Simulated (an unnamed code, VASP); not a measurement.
# SiC (Moissanite 3C): VASP beside the unnamed code, part 2 of 2

Aim: how closely do two programs agree when they are given the same cell, functional and k mesh?

VASP 6.6.1 and the unnamed code.

So far: The starting structure; VASP: single point, PBEsol.

### Step 3. The unnamed code: single point, PBEsol

Level of this step: the unnamed code beside VASP: Kohn-Sham DFT, plane waves, PBEsol (unnamed code).

The unnamed code runs on its default PAW (the set named soft_2) files.

The same cell, functional, mesh and smearing now go to the unnamed code, which takes its cutoff from its data sets.

input.yaml

```yaml
crystal:
  lattice:
    - [0.0, 4.358, 4.358]
    - [4.358, 0.0, 4.358]
    - [4.358, 4.358, 0.0]
  atoms:
    - { symbol: Si, position: [0.0, 0.0, 0.0] }
    - { symbol: Si, position: [0.0, 0.0, 0.5] }
    - { symbol: Si, position: [0.0, 0.5, 0.0] }
    - { symbol: Si, position: [0.0, 0.5, 0.5] }
    - { symbol: Si, position: [0.5, 0.0, 0.0] }
    - { symbol: Si, position: [0.5, 0.0, 0.5] }
    - { symbol: Si, position: [0.5, 0.5, 0.0] }
    - { symbol: Si, position: [0.5, 0.5, 0.5] }
    - { symbol: C, position: [0.375, 0.375, 0.375] }
    - { symbol: C, position: [0.375, 0.375, 0.875] }
    - { symbol: C, position: [0.375, 0.875, 0.375] }
    - { symbol: C, position: [0.375, 0.875, 0.875] }
    - { symbol: C, position: [0.875, 0.375, 0.375] }
    - { symbol: C, position: [0.875, 0.375, 0.875] }
    - { symbol: C, position: [0.875, 0.875, 0.375] }
    - { symbol: C, position: [0.875, 0.875, 0.875] }
hamiltonian:
  xc: pbesol
  pseudopotentials: { kind: paw }
kpoints:
  mp_grid: { grid: [2, 2, 2] }
scf:
  occupations: { method: gaussian, width: 0.05 }
  n_extra_bands: 8
output:
  forces: true
  stress: true
  eigenvalues: true
```

Command:

```sh
> dft run input.yaml --threads 4 --pin off --max-ram 9216MiB --backend cpu --events-out ev --progress --plain --runs-dir out
```

Numbers of over 12 decimals in the logs are rounded to 6 here.

The log of the run:

```text
scf.n_extra_bands = 8 over 32 filled bands (N_el = 64.0): the run solves 40 bands
Engine: dft, aarch64-unknown-linux-gnu
Pseudopotentials: kind: paw
Pseudopotential: Si, paw, valence charge 4, recommended cutoff 420 eV (normal), Si.paw
Pseudopotential: C, paw, valence charge 4, recommended cutoff 420 eV (normal), C.paw
Functional definition: PBEsol
  exchange = pbesol_x
  correlation = pbesol_c
Crystal: 16 atoms, lattice volume = 165.536 Å³
Basis set: ecut = 420 eV, 3287 PW (Γ), exchange–correlation on 90×90×90 points (8 copies of the dense FFT grid, shifted against one another)
Bands: 40, of which v1, the nominal top of the filled ones, is band 32 counted from 1 (31 counted from 0)
Symmetry: 192 space group operations
Space group: F-43m (ITA 216), of the structure as read, at distance tolerance 5.5e-5 Å
k-points: 3 of 8
Non-local potential: Si, projectors of the file, l = 0: 2, l = 1: 2, l = 2: 2
Non-local potential: C, projectors of the file, l = 0: 2, l = 1: 2, l = 2: 1
PAW form: soft (Blöchl's): semilocal exchange-correlation on the pseudo side does not see the compensation charge
PAW frozen core: Si, regenerated for the run's functional, and the local potential with it (the file was generated under x = pbe(κ = 0.804, μ = 0.219515), c = pbe(β = 0.066725))
PAW frozen core: C, regenerated for the run's functional, and the local potential with it (the file was generated under x = pbe(κ = 0.804, μ = 0.219515), c = pbe(β = 0.066725))
PAW one-centre angular grid: Si, 110 points (default); XC on 64 Gauss nodes
PAW one-centre angular grid: C, 110 points (default); XC on 64 Gauss nodes
Initial density: superposition of atomic densities (neutral atoms: chi_scale 0, normalization atom), corrected by the library's trained network
Initial wavefunctions: pseudopotential atomic-orbital guess
Functional: x = pbesol(κ = 0.804, μ = 0.123457), c = pbesol(β = 0.046)
SCF iter   1: F=—  HF=-6948.610084 eV  |F-HF|=—  |Δ(HF+E_count)|=         —  Δρ=4.23e-3  dr2=3.21e-2  ethr=1.77e-3  ⟨swp⟩=6.0  Hψ=576  notcnv=0  defer=1
preconditioner: auto → Resta (q_TF=auto, 2.329 Å⁻¹)  ε∞=6.1  [insulator: Δε(μ)=1.138 eV  Ē_g=10.231 eV  σ=0.050 eV  W_gap=1.00  n_scr=26 (ndim 8)  ℏωp=23.1 eV  f_vac=0.000  D(μ)=0.00/eV (n_scr^D=0)  ε∞_Penn≈6.1]
SCF iter   2: F=—  HF=-6948.601881 eV  |F-HF|=—  |Δ(HF+E_count)|=   8.20e-3  Δρ=1.25e-3  dr2=2.33e-3  ethr=5.01e-5  ⟨swp⟩=2.7  Hψ=248  notcnv=0  defer=1
SCF iter   3: F=—  HF=-6948.601729 eV  |F-HF|=—  |Δ(HF+E_count)|=   1.52e-4  Δρ=4.12e-4  dr2=1.93e-4  ethr=3.64e-6  ⟨swp⟩=2.0  Hψ=198  notcnv=0  defer=1
SCF iter   4: F=—  HF=-6948.601779 eV  |F-HF|=—  |Δ(HF+E_count)|=   5.01e-5  Δρ=4.57e-5  dr2=2.40e-6  ethr=3.02e-7  ⟨swp⟩=2.7  Hψ=214  notcnv=0  defer=1
SCF iter   5: F=—  HF=-6948.601842 eV  |F-HF|=—  |Δ(HF+E_count)|=   6.29e-5  Δρ=8.09e-6  dr2=1.10e-7  ethr=3.75e-9  ⟨swp⟩=2.3  Hψ=192  notcnv=0  defer=1
SCF iter   6: F=-6948.601842 eV  HF=-6948.601842 eV  |F-HF|=1.58e-10  |Δ(HF+E_count)|=   4.22e-8  Δρ=8.39e-7  dr2=1.10e-9  ethr=1.56e-10  ⟨swp⟩=10.0  Hψ=485  notcnv=0
SCF 1 converged in 6 iterations: F = -6948.601842 eV  dr2 = 1.10e-9
  greatest PAW one-centre occupation: 0.637 electrons in one spin orbital (limit 2), on the C atom at site 15 (counted from 0), in its partial waves of l = 0
SCF converged after 6 iterations
Free energy (F): -6948.601842 eV
Harris-Foulkes:  -6948.601842 eV  (|F-HF|=1.58e-10)
Internal energy: -6948.601842 eV  (E = F + TS)
E sigma→0 (E₀):  -6948.601842 eV
Fermi energy:    10.073168 eV
--- Per-component energies (eV) ---
  E_band       = 228.201394
  E_kinetic    = 1086.844084
  E_local      = -835.046899  (includes V_loc(G=0)·N_el)
  E_nonlocal   = 414.638308
  E_hartree    = 255.105112
  E_xc         = -836.903716
  E_vxc        = -873.186620  (∫ρ·V_xc dr)
  E_paw        = -4755.389870  (= ΣΔE_a)
  E_vpaw       = -75.257100  (= ΣTr[D̂ρ^β])
  E_aug_tail   = 0.000091  (compensation charges beyond the density's cutoff)
  E_ewald      = -2278.270241
  E_core_change = 0.421289  (= ΣΔE_core)
  E_smearing   = -0.000000  (= −TS)
  E_closure    = -0.000000  (closes the sum)
  Σ components = -6948.601842   (vs F -6948.601842, Δ=0.00e0)
--- Forces (eV/Å), atoms counted from 1 ---
  atom   1  Si    -0.00000000     0.00000000     0.00000000
  atom   2  Si    -0.00000000     0.00000000     0.00000000
  atom   3  Si    -0.00000000     0.00000000     0.00000000
  atom   4  Si    -0.00000000     0.00000000     0.00000000
  atom   5  Si    -0.00000000     0.00000000     0.00000000
  atom   6  Si    -0.00000000     0.00000000     0.00000000
  atom   7  Si    -0.00000000     0.00000000    -0.00000000
  atom   8  Si    -0.00000000     0.00000000     0.00000000
  atom   9  C      0.00000000    -0.00000000    -0.00000000
  atom  10  C      0.00000000    -0.00000000    -0.00000000
  atom  11  C      0.00000000    -0.00000000     0.00000000
  atom  12  C      0.00000000    -0.00000000    -0.00000000
  atom  13  C      0.00000000    -0.00000000    -0.00000000
  atom  14  C      0.00000000    -0.00000000    -0.00000000
  atom  15  C      0.00000000    -0.00000000     0.00000000
  atom  16  C      0.00000000    -0.00000000     0.00000000
  max |Σ_I F_I| component: 5.22e-16 eV/Å
--- Stress (GPa, compression-positive) ---
        0.233645       0.000000      -0.000000
       -0.000000       0.233645      -0.000000
        0.000000       0.000000       0.233645
  P = ⅓ Tr σ = 0.2336 GPa (2.336 kbar)
--- Band table (eV) ---
  k-point 0: bands = [... 28 lower, 8.4138, 9.4780, 9.4780, 9.4780, 10.6683, 10.6683, 10.6683, 13.6307, ... 4 higher]
  k-point 1: bands = [... 28 lower, 8.8638, 8.8638, 8.8638, 8.8638, 13.0487, 13.0487, 13.0487, 13.0487, ... 4 higher]
  k-point 2: bands = [... 28 lower, 8.2793, 8.2793, 8.2793, 8.2793, 13.3800, 13.3800, 14.5686, 14.5686, ... 4 higher]
```

Elapsed: 0.61 s, on 4 threads of Arm Neoverse V1, shared host; peak memory 0.41 GiB.

Reading the cycles: dr2 is the Hartree energy of the density residual (eV), the measure of convergence; HF is the Harris–Foulkes estimate of the energy, which meets the free energy F at convergence.

The run ends at a pressure of 0.23 GPa.

### Step 4. Side by side

Known differences besides the PAW data sets themselves: the cutoff is 420 eV in the unnamed code and 400 eV in VASP (PREC = Normal, projectors in real space); the unnamed code makes its cores anew for this functional, VASP keeps those of its PBE data sets; VASP leaves aspherical gradient terms in its spheres out (LASPH is not set), the unnamed code keeps them. Total energies have different zeros and are not compared.

Both answers:

| quantity | unnamed code | VASP | difference |
| --- | --- | --- | --- |
| pressure (GPa) | 0.23 | -0.56 | +0.79 |
| gap on the k mesh (eV) | 1.190 | 1.171 | +0.019 |

The unnamed code's pressure holds a Pulay correction of 0.31 GPa; VASP's holds none.

### Step 5. Outcome

```
difference in gap on the k mesh (single point, PBEsol) : 0.019 eV
difference in pressure (single point, PBEsol)          : 0.79 GPa
```

In words: The difference in pressure is 0.79 GPa (single point, PBEsol), within the 1 GPa picked in this series as the mark of a large difference. How closely two codes agree says nothing of how well the functional describes the real material.

[Lines on the potential files, build, host, timing and source positions are cut from VASP's logs without a mark.]

[Logs are printed without paths, hosts, clocks, repeated set-up lines and the standing remarks that a program may print on its own settings, such as how far it seeks lower states.]

[Hosts, paths, dates, database ids (printed as entryN), source tags and the programs' standing remarks are cut or masked in the printed files.]
